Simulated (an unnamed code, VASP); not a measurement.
# AlN: VASP beside the unnamed code

One calculation is typed for both programs; each brings its own data sets. How far apart do they land? The structure shown comes from an earlier run, which isn't shown and may have moved the atoms alone.

Main program and level: unnamed code; plane waves, with VASP 6.6.1 beside it; LDA.

## 1. Set-up

The structure is hexagonal, space group P6_3mc (No. 186). The conventional cell has a = 3.149 Å, b = 3.149 Å, c = 5.061 Å, α = 90.00°, β = 90.00°, γ = 120.00°. Al has 4 N at 1.92 to 1.93 Å nearest. Nearest to N lie 4 Al at 1.92 to 1.93 Å. Farther neighbours and most contacts between anions are not listed.

## 2. The unnamed code: elastic constants, LDA

Unnamed-code runs on norm-conserving files, of PseudoDojo where its log says so.

Elastic constants are differences of stresses under small strains, so they test the stress and the mesh.

input.yaml reads:

```yaml
crystal:
  lattice:
    - [3.1494824392, 0.0, 0.0]
    - [-1.5747412196, 2.7275318012, 0.0]
    - [0.0, 0.0, 5.0609231168]
  atoms:
    - { symbol: Al, position: [0.3333333333, 0.6666666667, -0.000444592] }
    - { symbol: Al, position: [0.6666666667, 0.3333333333, 0.499555408] }
    - { symbol: "N", position: [0.3333333333, 0.6666666667, 0.380444592] }
    - { symbol: "N", position: [0.6666666667, 0.3333333333, 0.880444592] }
kpoints:
  mp_grid: { grid: [9, 9, 4] }
hamiltonian:
  xc: lda
  pseudopotentials: { kind: nc, accuracy: standard }
scf:
  occupations: { method: fixed }
output:
  forces: true
  stress: true
  eigenvalues: true
basis:
  ecutwfc: 1387.781
elastic:
  mode: relaxed_ion
```

Command:

```sh
> dft run input.yaml --threads 4 --pin off --max-ram 16384MiB --backend cpu --events-out ev --progress --plain --runs-dir out
```

Numbers of over 12 decimals in the logs are rounded to 6 here.

The program printed:

```text
Engine: dft, x86_64-unknown-linux-gnu
Pseudopotentials: kind: nc
Pseudopotential: Al, nc, valence charge 3, recommended cutoff 598.650497 eV (normal), Al.nc.paw (PseudoDojo's, or run here from an input of PseudoDojo's; its table is named by hamiltonian.pseudopotentials.accuracy)
Pseudopotential: N, nc, valence charge 5, recommended cutoff 1142.878222 eV (normal), N.nc.paw (PseudoDojo's, or run here from an input of PseudoDojo's; its table is named by hamiltonian.pseudopotentials.accuracy)
Functional definition: SPW92
  exchange = slater_x
  correlation = pw_c
Crystal: 4 atoms, lattice volume = 43.475 Å³
Basis set: ecut = 1387.781 eV, 5155 PW (Γ)
Bands: 12, of which v1, the nominal top of the filled ones, is band 8 counted from 1 (7 counted from 0)
Symmetry: 12 space group operations
Space group: P63mc (ITA 186), of the structure as read, at distance tolerance 3.5e-5 Å
k-points: 36 of 324 (time reversal used)
Non-local potential: Al, projectors of the file, l = 0: 2, l = 1: 2, l = 2: 2
Non-local potential: N, projectors of the file, l = 0: 2, l = 1: 2
Initial density: superposition of atomic densities (chi_scale 0.1, normalization cell, long waves kept (reshape's long-wave potential 0.00 eV rms))
Initial wavefunctions: pseudopotential atomic-orbital guess
Functional: x = slater, c = lda
SCF iter   1: F=—  HF=-701.789082 eV  |F-HF|=—  |Δ(HF+E_count)|=         —  Δρ=1.37e-1  dr2=9.77e0  ethr=3.10e-3  ⟨swp⟩=5.0  Hψ=2473  notcnv=0  defer=71
preconditioner: auto → none  [insulator: Δε(μ)=5.284 eV  Ē_g=13.893 eV  n_scr=8 (ndim 8)  ℏωp=22.5 eV  f_vac=0.000  ε∞_Penn≈3.6]
SCF iter   2: F=—  HF=-699.345347 eV  |F-HF|=—  |Δ(HF+E_count)|=    2.44e0  Δρ=7.68e-2  dr2=1.60e0  ethr=3.10e-3  ⟨swp⟩=4.8  Hψ=1546  notcnv=0  defer=70
SCF iter   3: F=—  HF=-698.895959 eV  |F-HF|=—  |Δ(HF+E_count)|=   4.49e-1  Δρ=2.09e-2  dr2=9.95e-2  ethr=3.10e-3  ⟨swp⟩=2.2  Hψ=1035  notcnv=0  defer=68
SCF iter   4: F=—  HF=-698.872116 eV  |F-HF|=—  |Δ(HF+E_count)|=   2.38e-2  Δρ=1.41e-3  dr2=2.81e-4  ethr=6.22e-4  ⟨swp⟩=2.0  Hψ=524  notcnv=0  defer=70
SCF iter   5: F=—  HF=-698.871968 eV  |F-HF|=—  |Δ(HF+E_count)|=   1.47e-4  Δρ=1.73e-4  dr2=6.62e-6  ethr=1.75e-6  ⟨swp⟩=2.0  Hψ=735  notcnv=0  defer=72
SCF iter   6: F=—  HF=-698.871969 eV  |F-HF|=—  |Δ(HF+E_count)|=   7.13e-7  Δρ=1.56e-5  dr2=4.71e-8  ethr=4.14e-8  ⟨swp⟩=2.3  Hψ=650  notcnv=0  defer=44
SCF iter   7: F=—  HF=-698.871997 eV  |F-HF|=—  |Δ(HF+E_count)|=   2.84e-5  Δρ=2.08e-6  dr2=1.25e-9  ethr=2.94e-10  ⟨swp⟩=2.2  Hψ=714  notcnv=0  defer=5
SCF iter   8: F=—  HF=-698.871997 eV  |F-HF|=—  |Δ(HF+E_count)|=  4.74e-10  Δρ=2.81e-7  dr2=1.03e-11  ethr=7.83e-12  ⟨swp⟩=2.1  Hψ=706  notcnv=0  defer=5
SCF iter   9: F=—  HF=-698.871997 eV  |F-HF|=—  |Δ(HF+E_count)|=  1.48e-12  Δρ=4.33e-8  dr2=2.62e-13  ethr=6.45e-14 (applied; sched 1.00e-12)  ⟨swp⟩=2.8  Hψ=713  notcnv=0  defer=5
SCF iter  10: F=-698.871997 eV  HF=-698.871997 eV  |F-HF|=2.27e-13  |Δ(HF+E_count)|=    0.00e0  Δρ=2.18e-9  dr2=9.19e-16  ethr=1.00e-12  ⟨swp⟩=7.0  Hψ=2622  notcnv=0
SCF 1 converged in 10 iterations: F = -698.871997 eV  dr2 = 9.19e-16
relax step   1: F+E_penalty+E_count = -698.87199723 eV  Δ(F+E_penalty+E_count) = +0.000e0 eV  max|allowed force component| = 1.416e-4 eV/Å  Δτ_max = 0.0000 Å  (10 SCF iters, accepted)
[...]
relax step   2: F+E_penalty+E_count = -698.87199723 eV  Δ(F+E_penalty+E_count) = -8.050e-10 eV  max|allowed force component| = 1.061e-4 eV/Å  Δτ_max = 0.0000 Å  (6 SCF iters, accepted)
[...]
relax step   1: F+E_penalty+E_count = -698.87174879 eV  Δ(F+E_penalty+E_count) = +0.000e0 eV  max|allowed force component| = 1.536e-2 eV/Å  Δτ_max = 0.0000 Å  (9 SCF iters, accepted)
[...]
relax step   2: F+E_penalty+E_count = -698.87176645 eV  Δ(F+E_penalty+E_count) = -1.765e-5 eV  max|allowed force component| = 6.806e-5 eV/Å  Δτ_max = 0.0006 Å  (8 SCF iters, accepted)
[...]
relax step   3: F+E_penalty+E_count = -698.87176645 eV  Δ(F+E_penalty+E_count) = -3.074e-10 eV  max|allowed force component| = 5.047e-6 eV/Å  Δτ_max = 0.0000 Å  (5 SCF iters, accepted)
iter 1 solved again at ethr=1.00e-12 eV; its pass at ethr=3.10e-3 eV (dr2=3.62e-12 eV) is discarded
SCF iter   1: F=—  HF=-698.871766 eV  |F-HF|=—  |Δ(HF+E_count)|=         —  Δρ=9.22e-9  dr2=3.38e-14  ethr=1.00e-12  ⟨swp⟩=2.2  Hψ=6847  notcnv=0  defer=1
SCF iter   2: F=-698.871766 eV  HF=-698.871766 eV  |F-HF|=1.14e-13  |Δ(HF+E_count)|=  1.14e-13  Δρ=4.56e-9  dr2=7.14e-15  ethr=1.00e-12  ⟨swp⟩=5.0  Hψ=4176  notcnv=0
SCF 54 converged in 2 iterations: F = -698.871766 eV  dr2 = 7.14e-15
SCF converged after 9 iterations
Free energy (F): -698.871997 eV
Harris-Foulkes:  -698.871997 eV  (|F-HF|=1.14e-13)
Internal energy: -698.871997 eV  (E = F + TS)
E sigma→0 (E₀):  -698.871997 eV
Fermi energy:    6.389601 eV
--- Per-component energies (eV) ---
  E_band       = 20.557110
  E_kinetic    = 441.748865
  E_local      = -443.139997  (includes V_loc(G=0)·N_el)
  E_nonlocal   = -38.668059
  E_hartree    = 154.866286
  E_xc         = -229.679333
  E_vxc        = -249.116268  (∫ρ·V_xc dr)
  E_ewald      = -583.999759
  E_smearing   = -0.000000  (= −TS)
  E_closure    = -0.000000  (closes the sum)
  Σ components = -698.871997   (vs F -698.871997, Δ=0.00e0)
--- Forces (eV/Å), atoms counted from 1 ---
  atom   1  Al     0.00000000    -0.00000000    -0.00000004
  atom   2  Al     0.00000000     0.00000000    -0.00000004
  atom   3  N      0.00000000    -0.00000000     0.00000006
  atom   4  N     -0.00000000     0.00000000     0.00000006
  max |Σ_I F_I| component: 2.30e-8 eV/Å
--- Stress (GPa, compression-positive) ---
      -12.628613      -0.000000       0.000000
        0.000000     -12.628613       0.000000
        0.000000       0.000000     -12.629736
  P = ⅓ Tr σ = -12.6290 GPa (-126.290 kbar)
--- Band table (eV; the first three rows and the last of 36) ---
  k-point 0: bands = [... 4 lower, 5.5805, 6.2170, 6.2170, 6.3896, 10.2980, 12.6593, 16.5369, 17.1402]
  k-point 1: bands = [... 4 lower, 5.6691, 5.6691, 6.1192, 6.1192, 11.2470, 12.7804, 16.2089, 17.1228]
  k-point 2: bands = [... 4 lower, 5.8895, 5.8895, 5.8895, 5.8895, 12.5024, 12.5024, 16.2291, 16.2291]
  k-point 35: bands = [... 4 lower, 2.6553, 2.6553, 5.6005, 5.6005, 13.5723, 13.5723, 13.8880, 13.8880]
--- Elastic constants: 3 strain directions × 4 members + reference (group order 12) ---
  dense FFT box of the reference and of every strained cell: 40×40×64
  strains applied: 11, 33, 23; error gains: componentwise 1.00 (the most a stress slope's error grows in a printed constant), spectral 1.41 (1 for all six strains in a standard setting)
  reference relaxed by the batch: 3 steps; max|allowed force component| 1.42e-4 eV/Å at the deck's positions, 6.08e-8 at the last accepted step, 5.06e-8 by the solve of record
  largest displacement 6.5e-6 Å; the constants are those of the deck's cell at these positions:
  atoms:
    - { symbol: Al, position: [0.333333, 0.666667, -0.00044331] }
    - { symbol: Al, position: [0.666667, 0.333333, 0.499557] }
    - { symbol: N, position: [0.333333, 0.666667, 0.380443] }
    - { symbol: N, position: [0.666667, 0.333333, 0.880443] }
  C = ∂σ_k/∂η_j (tension-positive GPa; Voigt order 11 22 33 23 13 12):
       342.012     89.000     62.139      0.000      0.000      0.000
        89.000    342.012     62.139      0.000      0.000     -0.000
        62.131     62.131    328.435      0.000      0.000      0.000
        -0.000     -0.000      0.000    112.933      0.000      0.000
        -0.000     -0.000      0.000      0.000    112.933      0.000
         0.000      0.000     -0.000      0.000      0.000    126.506
  reference stress σ⁰ (GPa):     12.629     12.629     12.630     -0.000     -0.000      0.000
  C* (energy form; C + prestress term) asymmetry max|C*_kj − C*_jk| = 6.655e-3 GPa — a small one proves nothing (zero by symmetry where the batch's group is 432, −43m or m−3m); a large one is finite-difference/SCF noise where every solve meets its electron count
  moduli (Voigt/Reuss/Hill, GPa): K = 159.89/159.46/159.67   G = 123.75/122.89/123.32   E = 294.22   ν = 0.193
  mechanically stable: yes (min eigenvalue of sym C = 112.93 GPa)
  strain η (Voigt 11):  stress-route row diagonal C_11 = 342.01 GPa, energy-path curvature d²(F+E_count+ΔE)/dδ²/Ω₀ = 342.01 GPa
    cells at ±δ against ±2δ: C11 342.02 and 342.03 GPa, apart by 0.00 % of the column's largest entry
         δ    σ_11 (GPa)             F (eV)   n_scf  n_hpsi   n_pw
    -4.000e-3      11.2463        -698.8849572       2    9307   5139   relax 4 steps, max|allowed force component| 5.20e-6 eV/Å
    -2.000e-3      11.9410        -698.8786651       2    9412   5155   relax 3 steps, max|allowed force component| 5.14e-6 eV/Å
     2.000e-3      13.3091        -698.8649595       2    9476   5163   relax 3 steps, max|allowed force component| 1.96e-6 eV/Å
     4.000e-3      13.9826        -698.8575541       2    9394   5171   relax 3 steps, max|allowed force component| 4.54e-6 eV/Å
  strain η (Voigt 33):  stress-route row diagonal C_33 = 328.44 GPa, energy-path curvature d²(F+E_count+ΔE)/dδ²/Ω₀ = 328.44 GPa
    cells at ±δ against ±2δ: C33 328.42 and 328.36 GPa, apart by 0.02 % of the column's largest entry
         δ    σ_33 (GPa)             F (eV)   n_scf  n_hpsi   n_pw
    -4.000e-3      11.3136        -698.8849931       2    4457   5143   relax 3 steps, max|allowed force component| 7.53e-6 eV/Å
    -2.000e-3      11.9722        -698.8786730       2    4489   5155   relax 2 steps, max|allowed force component| 4.32e-5 eV/Å
     2.000e-3      13.2859        -698.8649651       2    4509   5167   relax 3 steps, max|allowed force component| 1.57e-6 eV/Å
     4.000e-3      13.9405        -698.8575778       2    4411   5191   relax 3 steps, max|allowed force component| 4.46e-6 eV/Å
  strain η (Voigt 23):  stress-route row diagonal C_44 = 112.93 GPa, energy-path curvature d²(F+E_count+ΔE)/dδ²/Ω₀ = 106.62 GPa
    cells at ±δ against ±2δ: C44 112.93 and 112.93 GPa, apart by 0.00 % of the column's largest entry
         δ    σ_23 (GPa)             F (eV)   n_scf  n_hpsi   n_pw
    -4.000e-3      -0.4517        -698.8717664       2   11822   5165   relax 3 steps, max|allowed force component| 4.12e-5 eV/Å
    -2.000e-3      -0.2259        -698.8719399       2   11640   5161   relax 4 steps, max|allowed force component| 7.62e-7 eV/Å
     2.000e-3       0.2259        -698.8719399       2   11644   5161   relax 4 steps, max|allowed force component| 2.37e-6 eV/Å
     4.000e-3       0.4517        -698.8717664       2   11860   5165   relax 3 steps, max|allowed force component| 5.05e-6 eV/Å
```

Elapsed: 2.4 min, on 4 threads of Intel Xeon Platinum 8259CL at 2.50GHz (Skylake/Cascade Lake), shared host; peak memory 0.63 GiB.

In the SCF lines HF is the Harris–Foulkes energy and dr2 the Hartree energy of the density residual, in eV; the loop may stop once dr2 is under the threshold and the program's other checks hold. Hψ counts applications of the Hamiltonian.

(Part 1 of 2 ends here.)

[Lines on the potential files, build, host, timing and source positions are cut from VASP's logs without a mark.]

[Logs are printed without paths, hosts, clocks, repeated set-up lines and the standing remarks that a program may print on its own settings, such as how far it seeks lower states.]

[Hosts, paths, dates, database ids (printed as entryN), source tags and the programs' standing remarks are cut or masked in the printed files.]

[VASP runs that did not converge can be left out without a line of their own.]
